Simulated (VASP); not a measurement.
# BaAlSi in VASP: a series of runs

The runs below take BaAlSi through single point, with PBEsol.

Everything below comes from runs of VASP 6.6.1. Logs are shortened: lines on timing, memory, paths and dates and some standing lists are left out, and cuts for length are marked.

### Step 1. The cell of the first run

Symmetry: P-6m2, No. 187, hexagonal system. Conventional cell: a = 4.308 Å, b = 4.308 Å, c = 5.226 Å, α = 90.00°, β = 90.00°, γ = 120.00°. Within 4.7 Å of Ba (site symmetry -6m2) lie 6 Al at 3.61 Å and 6 Si at 3.61 Å and 6 Ba at 4.31 Å. Al (site symmetry -6m2) has 3 Si at 2.49 Å within 3.3 Å. Within 3.3 Å of Si (site symmetry -6m2) lie 3 Al at 2.49 Å.

### Step 2. Single point, PBEsol

File INCAR:

```
SYSTEM = BaAlSi
PREC     = Accurate       ! precision mode
ENCUT    = 520            ! plane-wave cutoff, eV
EDIFF    = 1E-6           ! SCF threshold, eV
ISMEAR   = -1             ! smearing method
SIGMA    = 0.2            ! smearing width, eV
LREAL    = .False.        ! projectors in reciprocal space
LASPH    = .True.         ! aspherical terms in the spheres
NELM     = 60             ! most SCF steps
ALGO     = Normal         ! electronic algorithm
ISIF     = 2              ! what is computed and relaxed
LWAVE    = .False.        ! write WAVECAR
LCHARG   = .True.         ! write CHGCAR
GGA      = PS             ! functional
LELF     = .True.         ! ELF
LVHAR    = .True.       
NBANDS   = 16             ! bands
```

File KPOINTS:

```
regular mesh
0
Gamma
  4 4 3
  0 0 0
```

File POSCAR:

```
BaAlSi
1.0
    4.3076140000      0.0000000000      0.0000000000
   -2.1538070000      3.7305031537      0.0000000000
    0.0000000000      0.0000000000      5.2258550000
Ba Al Si
1 1 1
Direct
    0.0000000000      0.0000000000      0.0000000000
    0.6666666667      0.3333333333      0.5000000000
    0.3333333333      0.6666666667      0.5000000000
```

Potentials or basis: VASP PAW PBE potentials, release 64 (Ba_sv, Al, Si).

Command:

```
cat potpaw_PBE.64/Ba_sv/POTCAR potpaw_PBE.64/Al/POTCAR potpaw_PBE.64/Si/POTCAR > POTCAR
mpirun -np 1 vasp_std > vasp.out
```

OUTCAR:

```text
SYSTEM = BaAlSi
   PREC = Accurate
   ENCUT = 520
   EDIFF = 1E-6
   ISMEAR = -1
   LREAL = .False.
   LASPH = .True.
   NELM = 60
   ISIF = 2
   GGA = PS

 ion  position               nearest neighbor table
   1  0.000  0.000  0.000-   2 3.61   3 3.61   2 3.61   3 3.61   2 3.61   2 3.61   3 3.61   3 3.61
                             2 3.61   2 3.61   3 3.61   3 3.61
   2  0.667  0.333  0.500-   3 2.49   3 2.49   3 2.49   1 3.61   1 3.61   1 3.61   1 3.61   1 3.61
                             1 3.61
   3  0.333  0.667  0.500-   2 2.49   2 2.49   2 2.49   1 3.61   1 3.61   1 3.61   1 3.61   1 3.61
                             1 3.61

  LATTYP: Found a hexagonal cell.
 ALAT       =     4.3076140000
 C/A-ratio  =     1.2131669644

  Lattice vectors:

 A1 = (   4.3076140000,   0.0000000000,   0.0000000000)
 A2 = (  -2.1538070000,   3.7305031537,   0.0000000000)
 A3 = (   0.0000000000,   0.0000000000,   5.2258550000)

Analysis of symmetry for initial positions (statically):
=====================================================================
 Subroutine PRICEL returns:
 Original cell was already a primitive cell.

 Routine SETGRP: Setting up the symmetry group for a
 hexagonal supercell.

 Subroutine GETGRP returns: Found 12 space group operations
 (whereof 12 operations were pure point group operations)
 out of a pool of 24 trial point group operations.

The static configuration has the point symmetry D_3h.

Analysis of symmetry for dynamics (positions and initial velocities):
=====================================================================
 Subroutine PRICEL returns:
 Original cell was already a primitive cell.

 Routine SETGRP: Setting up the symmetry group for a
 hexagonal supercell.

 Subroutine GETGRP returns: Found 12 space group operations
 (whereof 12 operations were pure point group operations)
 out of a pool of 24 trial point group operations.

The dynamic configuration has the point symmetry D_3h.

 Subroutine INISYM returns: Found 12 space group operations
 (whereof 12 operations are pure point group operations),
 and found     1 'primitive' translations

----------------------------------------------------------------------------------------

                                     Primitive cell

  volume of cell :      83.9772

[... 69 lines left out ...]
   LSORBIT =      F    spin-orbit coupling
   LASPH  =      T    aspherical Exc in radial PAW
   ENCUT  =  520.0 eV  38.22 Ry    6.18 a.u.   8.01  8.01  9.72*2*pi/ulx,y,z
   NELM   =     60;   NELMIN=  2; NELMDL= -5     # of ELM steps
   EDIFF  = 0.1E-05   stopping-criterion for ELM
   LREAL  =      F    real-space projection
   EDIFFG = 0.1E-04   stopping-criterion for IOM
   NSW    =      0    number of steps for IOM
   IBRION =     -1    ionic relax: 0-MD 1-quasi-New 2-CG
   NFREE  =      0    steps in history (QN), initial steepest desc. (CG)
   ISIF   =      2    stress and relaxation
   ISYM   =      2    0-nonsym 1-usesym 2-fastsym
   POTIM  = 0.5000    time-step for ionic-motion
   TEBEG  =    0.0;   TEEND  =   0.0 temperature during run
   PSTRESS=    0.0 pullay stress
   NELECT =      17.0000    total number of electrons
   NUPDOWN=      -1.0000    fix difference up-down
   EMIN   =  10.00;   EMAX   =-10.00  energy-range for DOS
   EFERMI =   0.00;   METHOD = LEGACY
   ISMEAR =    -1;   SIGMA  =   0.20  broadening in eV -4-tet -1-fermi 0-gaus
   EFERMI_NEDOS =   21; number of points for ismear=-14 and -15
   IALGO  =     38    algorithm
   IMIX   =      4    mixing-type and parameters
     AMIX     =   0.40;   BMIX     =  1.00
     AMIX_MAG =   1.60;   BMIX_MAG =  1.00
  volume/ion in A,a.u.               =      27.99       188.90
  Fermi-wavevector in a.u.,A,eV,Ry     =   0.961252  1.816503 12.571859  0.924006
  Thomas-Fermi vector in A             =   2.090608
   LORBIT       =      0    0 simple, 1 ext, 2 COOP (PROOUT), +10 PAW based schemes
   GGA     = PS    functional components
   LHFCALC =     F    Hartree Fock is set to
   AEXX    =    0.0000 exact exchange contribution
   IVDW    =     0    specifies the selected vdW correction
   LEPSILON=     F    determine dielectric tensor
   LRPA    =     F    only Hartree local field effects (RPA)
 non-spin polarized calculation
  energy-cutoff  :      520.00
  volume of cell :       83.98
 maximum number of plane-waves:      2274
   NGX = 17   NGY = 17   NGZ = 19

 number of electron      17.0000001 magnetization

 Free energy of the ion-electron system (eV)
  ---------------------------------------------------
  ext. energy  EPLUGINS =         0.00000000
  ---------------------------------------------------
  free energy    TOTEN  =       -13.21433468 eV

  energy without entropy =      -13.01205206  energy(sigma->0) =      -13.11319337

 E-fermi :   4.0674     XC(G=0):  -9.1468

 val. band max:        3.8856052673   @ k =   0.2500   0.2500   0.3333
 cond. band min:       4.1362178984   @ k =   0.2500   0.0000   0.0000
 fundamental gap:      0.2506126311
 Fermi energy:         4.0673711750

 k-point     1 :       0.0000    0.0000    0.0000
  band No.  band energies     occupation
      1     -23.7088      2.00000
      2      -9.0319      2.00000
      3      -8.6995      2.00000
      4      -8.6995      2.00000
      5      -5.0910      2.00000
      6       2.6687      1.99817
[... 129 lines left out ...]
      3      -8.9953      2.00000
      4      -8.9415      2.00000
      5      -3.5252      2.00000
      6      -0.9407      2.00000
[... 8 lines left out ...]
     15       9.4604      0.00000
     16      10.1280      0.00000

------------------------ aborting loop because EDIFF is reached ----------------------------------------

  FORCE on cell =-STRESS in cart. coord.  units (eV):
  Direction    XX          YY          ZZ          XY          YZ          ZX
  --------------------------------------------------------------------------------------
  -------------------------------------------------------------------------------------
  Total       -0.4671224     -0.4671224     -1.3201758      0.0000000     -0.0000000      0.0000000
  in kB       -8.9120928     -8.9120928    -25.1872523      0.0000000     -0.0000000      0.0000000
  external PRESSURE =     -14.3371459 kB  Pullay stress =       0.0000000 kB

 VOLUME and BASIS-vectors are now :
 -----------------------------------------------------------------------------
  energy-cutoff  :      520.00
  volume of cell :       83.98
      direct lattice vectors                 reciprocal lattice vectors
     4.307614000  0.000000000  0.000000000     0.232147077  0.134030178  0.000000000
    -2.153807000  3.730503154  0.000000000     0.000000000  0.268060355  0.000000000
     0.000000000  0.000000000  5.225855000     0.000000000  0.000000000  0.191356247

 POSITION                                       TOTAL-FORCE (eV/Angst)
 -----------------------------------------------------------------------------------
      0.00000      0.00000      0.00000         0.000000     -0.000000      0.000000
      2.15381      1.24350      2.61293        -0.000000     -0.000000      0.000000
     -0.00000      2.48700      2.61293         0.000000      0.000000      0.000000
 -----------------------------------------------------------------------------------
    total drift:                                0.000000     -0.000000     -0.000000

  FREE ENERGIE OF THE ION-ELECTRON SYSTEM (eV)
  ---------------------------------------------------
  free  energy   TOTEN  =       -13.2143346805 eV

  energy  without entropy=      -13.0120520618  energy(sigma->0) =      -13.11319337
```

OSZICAR:

```text
N       E                     dE             d eps       ncg     rms          rms(c)
DAV:   1     0.614570215959E+02    0.61457E+02   -0.64189E+03   256   0.860E+02
DAV:   2    -0.944658834689E+01   -0.70904E+02   -0.66135E+02   352   0.147E+02
DAV:   3    -0.133382352538E+02   -0.38916E+01   -0.38655E+01   352   0.330E+01
DAV:   4    -0.134182489004E+02   -0.80014E-01   -0.79967E-01   360   0.487E+00
DAV:   5    -0.134212311956E+02   -0.29823E-02   -0.29823E-02   360   0.752E-01    0.462E+00
DAV:   6    -0.132497601437E+02    0.17147E+00   -0.18591E-01   336   0.192E+00    0.282E+00
DAV:   7    -0.132172987853E+02    0.32461E-01   -0.10282E-01   352   0.150E+00    0.710E-01
DAV:   8    -0.132144390309E+02    0.28598E-02   -0.17910E-02   280   0.621E-01    0.158E-01
DAV:   9    -0.132143667223E+02    0.72309E-04   -0.11481E-03   312   0.176E-01    0.811E-02
DAV:  10    -0.132143356717E+02    0.31051E-04   -0.12519E-04   368   0.582E-02    0.363E-02
DAV:  11    -0.132143363596E+02   -0.68788E-06   -0.50313E-05   312   0.305E-02    0.131E-02
DAV:  12    -0.132143349970E+02    0.13626E-05   -0.45823E-06   344   0.102E-02    0.880E-03
DAV:  13    -0.132143346805E+02    0.31648E-06   -0.54834E-07   168   0.326E-03
   1 F= -.13214335E+02 E0= -.13113193E+02  d E =-.202283E+00
```

stdout:

```text
POSCAR found type information on POSCAR BaAlSi
 POSCAR found :  3 types and       3 ions
 scaLAPACK will be used
 -----------------------------------------------------------------------------
|                                                                             |
|                                                                             |
|     You enforced a specific xc type in the INCAR file but a different       |
|     I HOPE YOU KNOW WHAT YOU ARE DOING!                                     |
|                                                                             |
 -----------------------------------------------------------------------------

 LDA part: xc-table for (Slater+PW92), standard interpolation
 POSCAR, INCAR and KPOINTS ok, starting setup
 FFT: planning ... GRIDC
 FFT: planning ... GRID_SOFT
 FFT: planning ... GRID
 WAVECAR not read
 entering main loop
```

Wall time 8.1 s (1 thread of AMD EPYC 9R45 (Zen 5), shared host); peak memory 0.16 GiB.

Results:

```yaml
Free_energy: -13.2143 eV
Pressure: -1.4 GPa
```

Stress tensor (GPa, compression positive):
```
-0.89  0.00  0.00
 0.00 -0.89  0.00
 0.00  0.00 -2.52
```

Caveat: the k points lie up to 0.42 Å⁻¹ apart; the PAW data sets were made with another functional, which shifts forces and pressure a little; spin-orbit coupling is left out, which moves the levels of the heavy elements.

(Part 1 of 2 ends here.)
